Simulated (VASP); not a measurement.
# Zr2Zn (I4/mmm) in VASP: a series of runs

The runs below take Zr2Zn through single point, with PBEsol.

Everything below comes from runs of VASP 6.6.1. Logs are shortened: lines on timing, memory, paths and dates and some standing lists are left out, and cuts for length are marked.

### Step 1. The cell of the first run

Symmetry: I4/mmm, No. 139, tetragonal system. The conventional cell has a = 2.422 Å, b = 2.422 Å, c = 8.355 Å, α = 90.00°, β = 90.00°, γ = 90.00°. Within 2.9 Å of Zr (site symmetry 4mm) lie 5 Zn at 2.15 to 2.87 Å and 9 Zr at 2.32 to 2.61 Å. Within 2.9 Å of Zn (site symmetry 4/mmm) lie 10 Zr at 2.15 to 2.87 Å and 4 Zn at 2.42 Å.

### Step 2. Single point, PBEsol (8.17 Å³/atom)

The input, INCAR:

```
SYSTEM = Zr2Zn
ALGO = Normal
EDIFF = 1E-6
ENCUT = 520
GGA = PS
ISIF = 2
ISMEAR = -1
LASPH = .TRUE.
LCHARG = .FALSE.
LREAL = .FALSE.
LWAVE = .FALSE.
NBANDS = 25
NELM = 100
PREC = Accurate
SIGMA = 0.05
```

The input, KPOINTS:

```
k-points
0
G
  15 15 15
  0 0 0
```

The input, POSCAR:

```
Zr2Zn
1.0
   -1.2110520135      1.2110520135      4.1775104651
    1.2110520135     -1.2110520135      4.1775104651
    1.2110520135      1.2110520135     -4.1775104651
Zr Zn
2 1
Direct
    0.6561378700      0.6561378700      0.0000000000
    0.3438621300      0.3438621300      0.0000000000
    0.0000000000      0.0000000000      0.0000000000
```

Potentials or basis: VASP PAW PBE potentials, release 64 (Zr_sv, Zn).

On the command line:

```sh
> cat potpaw_PBE.64/Zr_sv/POTCAR potpaw_PBE.64/Zn/POTCAR > POTCAR
> mpirun -np 1 vasp_std > vasp.out
```

OUTCAR:

```text
SYSTEM = Zr2Zn
   EDIFF = 1E-6
   ENCUT = 520
   GGA = PS
   ISIF = 2
   ISMEAR = -1
   LASPH = .TRUE.
   LREAL = .FALSE.
   NELM = 100
   PREC = Accurate

 ion  position               nearest neighbor table
   1  0.656  0.656  0.000-   3 2.15   3 2.15   3 2.15   3 2.15   2 2.32   2 2.32   2 2.32   2 2.32
                             2 2.61   3 2.87   2 3.56   2 3.56   2 3.56   2 3.56
   2  0.344  0.344  0.000-   3 2.15   3 2.15   3 2.15   3 2.15   1 2.32   1 2.32   1 2.32   1 2.32
                             1 2.61   3 2.87   1 3.56   1 3.56   1 3.56   1 3.56
   3  0.000  0.000  0.000-   1 2.15   1 2.15   1 2.15   2 2.15   1 2.15   2 2.15   2 2.15   2 2.15
                             1 2.87   2 2.87

  LATTYP: Found a body centered tetragonal cell.
 ALAT       =     2.4221040270
 C/A-ratio  =     3.4494888894

  Lattice vectors:

 A1 = (  -1.2110520135,   1.2110520135,   4.1775104651)
 A2 = (   1.2110520135,  -1.2110520135,   4.1775104651)
 A3 = (   1.2110520135,   1.2110520135,  -4.1775104651)

Analysis of symmetry for initial positions (statically):
=====================================================================
 Subroutine PRICEL returns:
 Original cell was already a primitive cell.

 Routine SETGRP: Setting up the symmetry group for a
 body centered tetragonal supercell.

 Subroutine GETGRP returns: Found 16 space group operations
 (whereof 16 operations were pure point group operations)
 out of a pool of 16 trial point group operations.

The static configuration has the point symmetry D_4h.

Analysis of symmetry for dynamics (positions and initial velocities):
=====================================================================
 Subroutine PRICEL returns:
 Original cell was already a primitive cell.

 Routine SETGRP: Setting up the symmetry group for a
 body centered tetragonal supercell.

 Subroutine GETGRP returns: Found 16 space group operations
 (whereof 16 operations were pure point group operations)
 out of a pool of 16 trial point group operations.

The dynamic configuration has the point symmetry D_4h.

 Subroutine INISYM returns: Found 16 space group operations
 (whereof 16 operations are pure point group operations),
 and found     1 'primitive' translations

----------------------------------------------------------------------------------------

                                     Primitive cell

  volume of cell :      24.5077

  direct lattice vectors                    reciprocal lattice vectors
    -1.211052014  1.211052014  4.177510465     0.000000000  0.412864183  0.119688509
     1.211052014 -1.211052014  4.177510465     0.412864183  0.000000000  0.119688509
     1.211052014  1.211052014 -4.177510465     0.412864183  0.412864183  0.000000000

  length of vectors
     4.514962640  4.514962640  4.514962640     0.429862970  0.429862970  0.583878127

  position of ions in fractional coordinates (direct lattice)
     0.656137870  0.656137870  0.000000000
     0.343862130  0.343862130  0.000000000
     0.000000000  0.000000000  0.000000000

  ion indices of the primitive-cell ions
   primitive index   ion index
                 1           1
                 2           2
                 3           3

----------------------------------------------------------------------------------------

 KPOINTS: k-points

Automatic generation of k-mesh.
 Grid dimensions read from file:
 generate k-points for:   15   15   15

 Generating k-lattice:

  Cartesian coordinates                     Fractional coordinates (reciprocal lattice)
     0.000000000  0.027524279  0.007979234     0.066666667  0.000000000  0.000000000
     0.027524279  0.000000000  0.007979234     0.000000000  0.066666667  0.000000000
     0.027524279  0.027524279  0.000000000     0.000000000  0.000000000  0.066666667

  Length of vectors
     0.028657531  0.028657531  0.038925208

  Shift w.r.t. Gamma in fractional coordinates (k-lattice)
     0.000000000  0.000000000  0.000000000

 Subroutine IBZKPT returns following result:
 ===========================================

 Found    288 irreducible k-points:

 Following reciprocal coordinates:
            Coordinates               Weight
  0.000000  0.000000  0.000000      1.000000
  0.066667 -0.000000  0.000000      8.000000
  0.133333  0.000000  0.000000      8.000000
  0.200000 -0.000000  0.000000      8.000000
  0.266667  0.000000  0.000000      8.000000
  0.333333  0.000000  0.000000      8.000000
[... 16 lines left out ...]
  0.133333  0.133333  0.000000      8.000000
  0.200000  0.133333  0.000000     16.000000
 [... further k-points ...]
   k-points           NKPTS =    288   k-points in BZ     NKDIM =    288   number of bands    NBANDS=     25
   number of dos      NEDOS =    301   number of ions     NIONS =      3
   total plane-waves  NPLWV =  46656
   dimension x,y,z NGX =    36 NGY =   36 NGZ =   36
   dimension x,y,z NGXF=    72 NGYF=   72 NGZF=   72
   ions per type =               2   1
   NGX,Y,Z   is equivalent  to a cutoff of  13.26, 13.26, 13.26 a.u.
   NGXF,Y,Z  is equivalent  to a cutoff of  26.51, 26.51, 26.51 a.u.
 SYSTEM =  Zr2Zn
   PREC   = accura    normal or accurate (medium, high low for compatibility)
   ISTART =      0    job   : 0-new  1-cont  2-samecut
   ICHARG =      2    charge: 1-file 2-atom 10-const
   ISPIN  =      1    spin polarized calculation?
   LNONCOLLINEAR =      F non collinear calculations
   LSORBIT =      F    spin-orbit coupling
   LASPH  =      T    aspherical Exc in radial PAW
   ENCUT  =  520.0 eV  38.22 Ry    6.18 a.u.   8.39  8.39  8.39*2*pi/ulx,y,z
   NELM   =    100;   NELMIN=  2; NELMDL= -5     # of ELM steps
   EDIFF  = 0.1E-05   stopping-criterion for ELM
   LREAL  =      F    real-space projection
   EDIFFG = 0.1E-04   stopping-criterion for IOM
   NSW    =      0    number of steps for IOM
   IBRION =     -1    ionic relax: 0-MD 1-quasi-New 2-CG
   NFREE  =      0    steps in history (QN), initial steepest desc. (CG)
   ISIF   =      2    stress and relaxation
   ISYM   =      2    0-nonsym 1-usesym 2-fastsym
   POTIM  = 0.5000    time-step for ionic-motion
   TEBEG  =    0.0;   TEEND  =   0.0 temperature during run
   PSTRESS=    0.0 pullay stress
   NELECT =      36.0000    total number of electrons
   NUPDOWN=      -1.0000    fix difference up-down
   EMIN   =  10.00;   EMAX   =-10.00  energy-range for DOS
   EFERMI =   0.00;   METHOD = LEGACY
   ISMEAR =    -1;   SIGMA  =   0.05  broadening in eV -4-tet -1-fermi 0-gaus
   EFERMI_NEDOS =   21; number of points for ismear=-14 and -15
   IALGO  =     38    algorithm
   IMIX   =      4    mixing-type and parameters
     AMIX     =   0.40;   BMIX     =  1.00
     AMIX_MAG =   1.60;   BMIX_MAG =  1.00
  volume/ion in A,a.u.               =       8.17        55.13
  Fermi-wavevector in a.u.,A,eV,Ry     =   1.860978  3.516739 47.120239  3.463240
  Thomas-Fermi vector in A             =   2.908872
   LORBIT       =      0    0 simple, 1 ext, 2 COOP (PROOUT), +10 PAW based schemes
   GGA     = PS    functional components
   LHFCALC =     F    Hartree Fock is set to
   AEXX    =    0.0000 exact exchange contribution
   IVDW    =     0    specifies the selected vdW correction
   LEPSILON=     F    determine dielectric tensor
   LRPA    =     F    only Hartree local field effects (RPA)
 non-spin polarized calculation
  energy-cutoff  :      520.00
  volume of cell :       24.51
 maximum number of plane-waves:       681
 NGX is ok and might be reduce to    36
   NGX = 17   NGY = 17   NGZ = 17

 number of electron      36.0000003 magnetization

 Free energy of the ion-electron system (eV)
  ---------------------------------------------------
  ext. energy  EPLUGINS =         0.00000000
  ---------------------------------------------------
  free energy    TOTEN  =         5.45603953 eV

  energy without entropy =        5.47296012  energy(sigma->0) =        5.46449983

 E-fermi :  21.3020     XC(G=0): -16.5682

 val. band max:       21.3010649548   @ k =  -0.2667  -0.3333   0.1333
 cond. band min:      21.3047024300   @ k =  -0.0667  -0.4000   0.0667
 fundamental gap:      0.0036374752
 Fermi energy:        21.3020198120

 k-point     1 :       0.0000    0.0000    0.0000
  band No.  band energies     occupation
      1     -29.5910      2.00000
      2     -26.7580      2.00000
      3      -9.8455      2.00000
      4      -4.9938      2.00000
      5      -4.9938      2.00000
      6      -3.4923      2.00000
[... 17 lines left out ...]
     24      29.4317      0.00000
     25      30.2065      0.00000

 k-point     2 :       0.0667   -0.0000    0.0000
  band No.  band energies     occupation
      1     -29.5307      2.00000
      2     -26.7464      2.00000
      3      -9.7802      2.00000
      4      -5.4218      2.00000
      5      -4.9456      2.00000
      6      -3.3529      2.00000
[... 17 lines left out ...]
     24      29.7347      0.00000
     25      31.0805      0.00000

 k-point     3 :       0.1333    0.0000    0.0000
  band No.  band energies     occupation
      1     -29.3540      2.00000
      2     -26.7171      2.00000
      3      -9.6013      2.00000
      4      -6.3499      2.00000
      5      -4.8052      2.00000
      6      -3.8679      2.00000
[... 17 lines left out ...]
     24      30.2548      0.00000
     25      30.7339      0.00000

 k-point     4 :       0.2000   -0.0000    0.0000
  band No.  band energies     occupation
      1     -29.0730      2.00000
      2     -26.6859      2.00000
      3      -9.3719      2.00000
      4      -7.4205      2.00000
      5      -4.8325      2.00000
      6      -4.5859      2.00000
[... 17 lines left out ...]
     24      30.3886      0.00000
     25      30.4039      0.00000

 k-point     5 :       0.2667    0.0000    0.0000
  band No.  band energies     occupation
      1     -28.7084      2.00000
      2     -26.6785      2.00000
      3      -9.2420      2.00000
      4      -8.4253      2.00000
      5      -5.6393      2.00000
      6      -4.3096      2.00000
[... 17 lines left out ...]
     24      30.1288      0.00000
     25      30.5155      0.00000

 k-point     6 :       0.3333    0.0000    0.0000
  band No.  band energies     occupation
      1     -28.2910      2.00000
      2     -26.7260      2.00000
      3      -9.4672      2.00000
      4      -9.1653      2.00000
      5      -5.9702      2.00000
      6      -4.0061      2.00000
[... 17 lines left out ...]
     24      30.4191      0.00000
     25      30.4406      0.00000
[... 393 lines left out ...]
 k-point    21 :      -0.1333    0.0667    0.0000
  band No.  band energies     occupation
      1     -29.3045      2.00000
      2     -26.6879      2.00000
      3      -9.5918      2.00000
      4      -6.2931      2.00000
      5      -5.2161      2.00000
      6      -3.8852      2.00000
[... 17 lines left out ...]
     24      29.5156      0.00000
     25      31.9684      0.00000

 k-point    22 :      -0.0667    0.0667    0.0000
  band No.  band energies     occupation
      1     -29.4756      2.00000
      2     -26.7262      2.00000
      3      -9.7437      2.00000
      4      -5.4437      2.00000
      5      -5.2895      2.00000
      6      -3.1846      2.00000
[... 17 lines left out ...]
     24      29.9250      0.00000
     25      31.5269      0.00000

 k-point    23 :       0.1333    0.1333    0.0000
  band No.  band energies     occupation
      1     -29.1055      2.00000
      2     -26.6944      2.00000
      3      -9.2831      2.00000
      4      -6.3105      2.00000
      5      -6.0644      2.00000
      6      -4.0178      2.00000
[... 17 lines left out ...]
     24      28.3434      0.00000
     25      32.1552      0.00000

 k-point    24 :       0.2000    0.1333    0.0000
  band No.  band energies     occupation
      1     -28.8246      2.00000
      2     -26.6614      2.00000
      3      -9.0476      2.00000
      4      -7.2804      2.00000
      5      -5.9986      2.00000
      6      -4.7460      2.00000
[... 17 lines left out ...]
     24      27.6778      0.00000
     25      32.8037      0.00000

 [... further k-points ...]
[... 5 lines left out ...]
  --------------------------------------------------------------------------------------
  -------------------------------------------------------------------------------------
  Total       73.9285349     73.9285349     79.7865578      0.0000000     -0.0000000     -0.0000000
  in kB     4833.0306808   4833.0306808   5215.9951818      0.0000000     -0.0000000     -0.0000000
  external PRESSURE =    4960.6855145 kB  Pullay stress =       0.0000000 kB

 VOLUME and BASIS-vectors are now :
 -----------------------------------------------------------------------------
  energy-cutoff  :      520.00
  volume of cell :       24.51
      direct lattice vectors                 reciprocal lattice vectors
    -1.211052014  1.211052014  4.177510465     0.000000000  0.412864183  0.119688509
     1.211052014 -1.211052014  4.177510465     0.412864183  0.000000000  0.119688509
     1.211052014  1.211052014 -4.177510465     0.412864183  0.412864183  0.000000000

 POSITION                                       TOTAL-FORCE (eV/Angst)
 -----------------------------------------------------------------------------------
      0.00000      0.00000      5.48205         0.000000      0.000000      3.829673
      0.00000      0.00000      2.87298         0.000000      0.000000     -3.829673
      0.00000      0.00000      0.00000        -0.000000     -0.000000     -0.000000
 -----------------------------------------------------------------------------------
    total drift:                                0.000000      0.000000      0.000000

  FREE ENERGIE OF THE ION-ELECTRON SYSTEM (eV)
  ---------------------------------------------------
  free  energy   TOTEN  =         5.4560395338 eV

  energy  without entropy=        5.4729601219  energy(sigma->0) =        5.46449983
```

Run time: 6 min. Hardware: 1 thread of Intel Xeon Platinum 8259CL at 2.50GHz (Skylake/Cascade Lake), shared host; peak memory 0.33 GiB.

Results:

* Free energy: 5.4560 eV
* Pressure: 496.1 GPa
* Largest force: 3.830 eV/Å
* Band gap on the k mesh: zero (bands 18 and 19 overlap by 2.26 eV)

Forces on the atoms (eV/Å):
```
Zr   0.000  0.000  3.830
Zr   0.000  0.000 -3.830
Zn   0.000  0.000  0.000
```

Caveat: the stress differs along the axes, from 483 to 522 GPa; the PAW data sets were made with another functional, which shifts forces and pressure a little.

### Step 3. Single point, PBEsol (9.19 Å³/atom)

This run uses another cell than the first one, of 9.19 Å³/atom.

The input, INCAR:

```
  PREC = Accurate
  ENCUT = 520
  EDIFF = 1E-6
  ISMEAR = -1
  SIGMA = 0.05
  LREAL = False
  LASPH = True
  NELM = 100
  ALGO = Normal
  ISIF = 2
  LWAVE = False
  LCHARG = True
  GGA = PS
  LELF = True
  LVHAR = True
  NBANDS = 25
```

The input, KPOINTS:

```
regular mesh
0
Gamma
  15 15 15
```

The input, POSCAR:

```
Zr2Zn
1.0
   -1.2595448511      1.2595448511      4.3447859696
    1.2595448511     -1.2595448511      4.3447859696
    1.2595448511      1.2595448511     -4.3447859696
Zr Zn
2 1
Direct
    0.6561378700      0.6561378700      0.0000000000
    0.3438621300      0.3438621300      0.0000000000
    0.0000000000      0.0000000000      0.0000000000
```

Potentials or basis: VASP PAW PBE potentials, release 64 (Zr_sv, Zn).

On the command line:

```sh
> cat potpaw_PBE.64/Zr_sv/POTCAR potpaw_PBE.64/Zn/POTCAR > POTCAR
> mpirun -np 1 vasp_std > vasp.out
```

Wall time 6.6 min (1 thread of Intel Xeon Platinum 8259CL at 2.50GHz (Skylake/Cascade Lake), shared host); peak memory 0.35 GiB.

The run converged. Its results:

| Quantity | Value |
| --- | --- |
| Free energy | -2.3926 eV |
| Pressure | 337.2 GPa |
| Largest force | 2.287 eV/Å |
| Band gap on the k mesh | zero (bands 18 and 19 overlap by 1.67 eV) |

Forces in eV/Å, atoms in the order of the input:
```
Zr   0.000  0.000  2.287
Zr   0.000  0.000 -2.287
Zn   0.000  0.000  0.000
```

Stress tensor (GPa, compression positive):
```
326.83   0.00   0.00
  0.00 326.83   0.00
  0.00   0.00 357.98
```

Levels at points of the mesh, in eV from the Fermi level:
| k point | band 16 | band 17 | band 18 | band 19 | band 20 | band 21 |
| --- | --- | --- | --- | --- | --- | --- |
| (0.00, 0.00, 0.00) | -6.19 | -1.36 | 0.55 | 2.69 | 2.69 | 4.00 |

Caveat: the stress differs along the axes, from 327 to 358 GPa; the PAW data sets were made with another functional, which shifts forces and pressure a little.

### Step 4. Single point, PBEsol (17.36 Å³/atom)

This run uses another cell than the first one, of 17.36 Å³/atom.

The input, INCAR:

```
ALGO = Normal
EDIFF = 1E-7
ENCUT = 520
GGA = PS
ISIF = 2
ISMEAR = -1
LASPH = T
LCHARG = T
LELF = T
LREAL = F
LVHAR = T
LWAVE = F
NBANDS = 25
NELM = 80
PREC = Accurate
SIGMA = 0.05
```

The input, KPOINTS:

```
k-points
0
Gamma
  15 15 15
```

The input, POSCAR:

```
Zr2Zn
1.0
   -1.5569778738      1.5569778738      5.3707778769
    1.5569778738     -1.5569778738      5.3707778769
    1.5569778738      1.5569778738     -5.3707778769
Zr Zn
2 1
Direct
    0.6561378700      0.6561378700      0.0000000000
    0.3438621300      0.3438621300      0.0000000000
    0.0000000000      0.0000000000      0.0000000000
```

On the command line:

```sh
> cat potpaw_PBE.64/Zr_sv/POTCAR potpaw_PBE.64/Zn/POTCAR > POTCAR
> mpirun -np 1 vasp_std > vasp.out
```

Wall time 17 min (1 thread of Intel Xeon Platinum 8259CL at 2.50GHz (Skylake/Cascade Lake), shared host); peak memory 0.57 GiB.

It converged, with:

| Property | Result |
| --- | --- |
| Free energy | -19.9451 eV |
| Pressure | 17.3 GPa |
| Largest force | 0.214 eV/Å |
| Band gap on the k mesh | zero (bands 18 and 19 overlap by 1.03 eV) |

Forces on the atoms (eV/Å):
```
Zr   0.000  0.000 -0.214
Zr   0.000  0.000  0.214
Zn   0.000  0.000  0.000
```

Levels at points of the mesh, in eV from the Fermi level:
```tsv
k point	band 15	band 16	band 17	band 18	band 19	band 20	band 21	band 22
(0.00, 0.00, 0.00)	-3.77	-2.18	-0.98	-0.03	1.94	1.94	2.34	2.61
```

Caveat: the cell stands under pressure; the PAW data sets were made with another functional, which shifts forces and pressure a little.

### Step 5. Summary

| cell | gap on the mesh (eV) | pressure (GPa) | largest force (eV/Å) |
| --- | --- | --- | --- |
| a = 4.515 Å, angles 148.9, 148.9, 44.6°, 3 atoms | none | 496.1 | 3.83 |
| a = 4.696 Å, angles 148.9, 148.9, 44.6°, 3 atoms | none | 337.2 | 2.29 |
| a = 5.805 Å, angles 148.9, 148.9, 44.6°, 3 atoms | none | 17.3 | 0.21 |

Alike in all rows: task single point; level PBEsol; potentials or basis VASP PAW PBE potentials, release 64 (Zr_sv, Zn); no spin polarisation; k mesh 15 × 15 × 15; cutoff (eV) 520; smearing fermi-dirac 0.05 eV.

Caveats: the PAW data sets were made with another functional, which shifts forces and pressure a little; the stress differs along the axes, from 483 to 522 GPa (at least some runs); the stress differs along the axes, from 327 to 358 GPa (at least some runs); the cell stands under pressure (at least some runs).

Absolute energies hang on the potentials; compare differences alone.
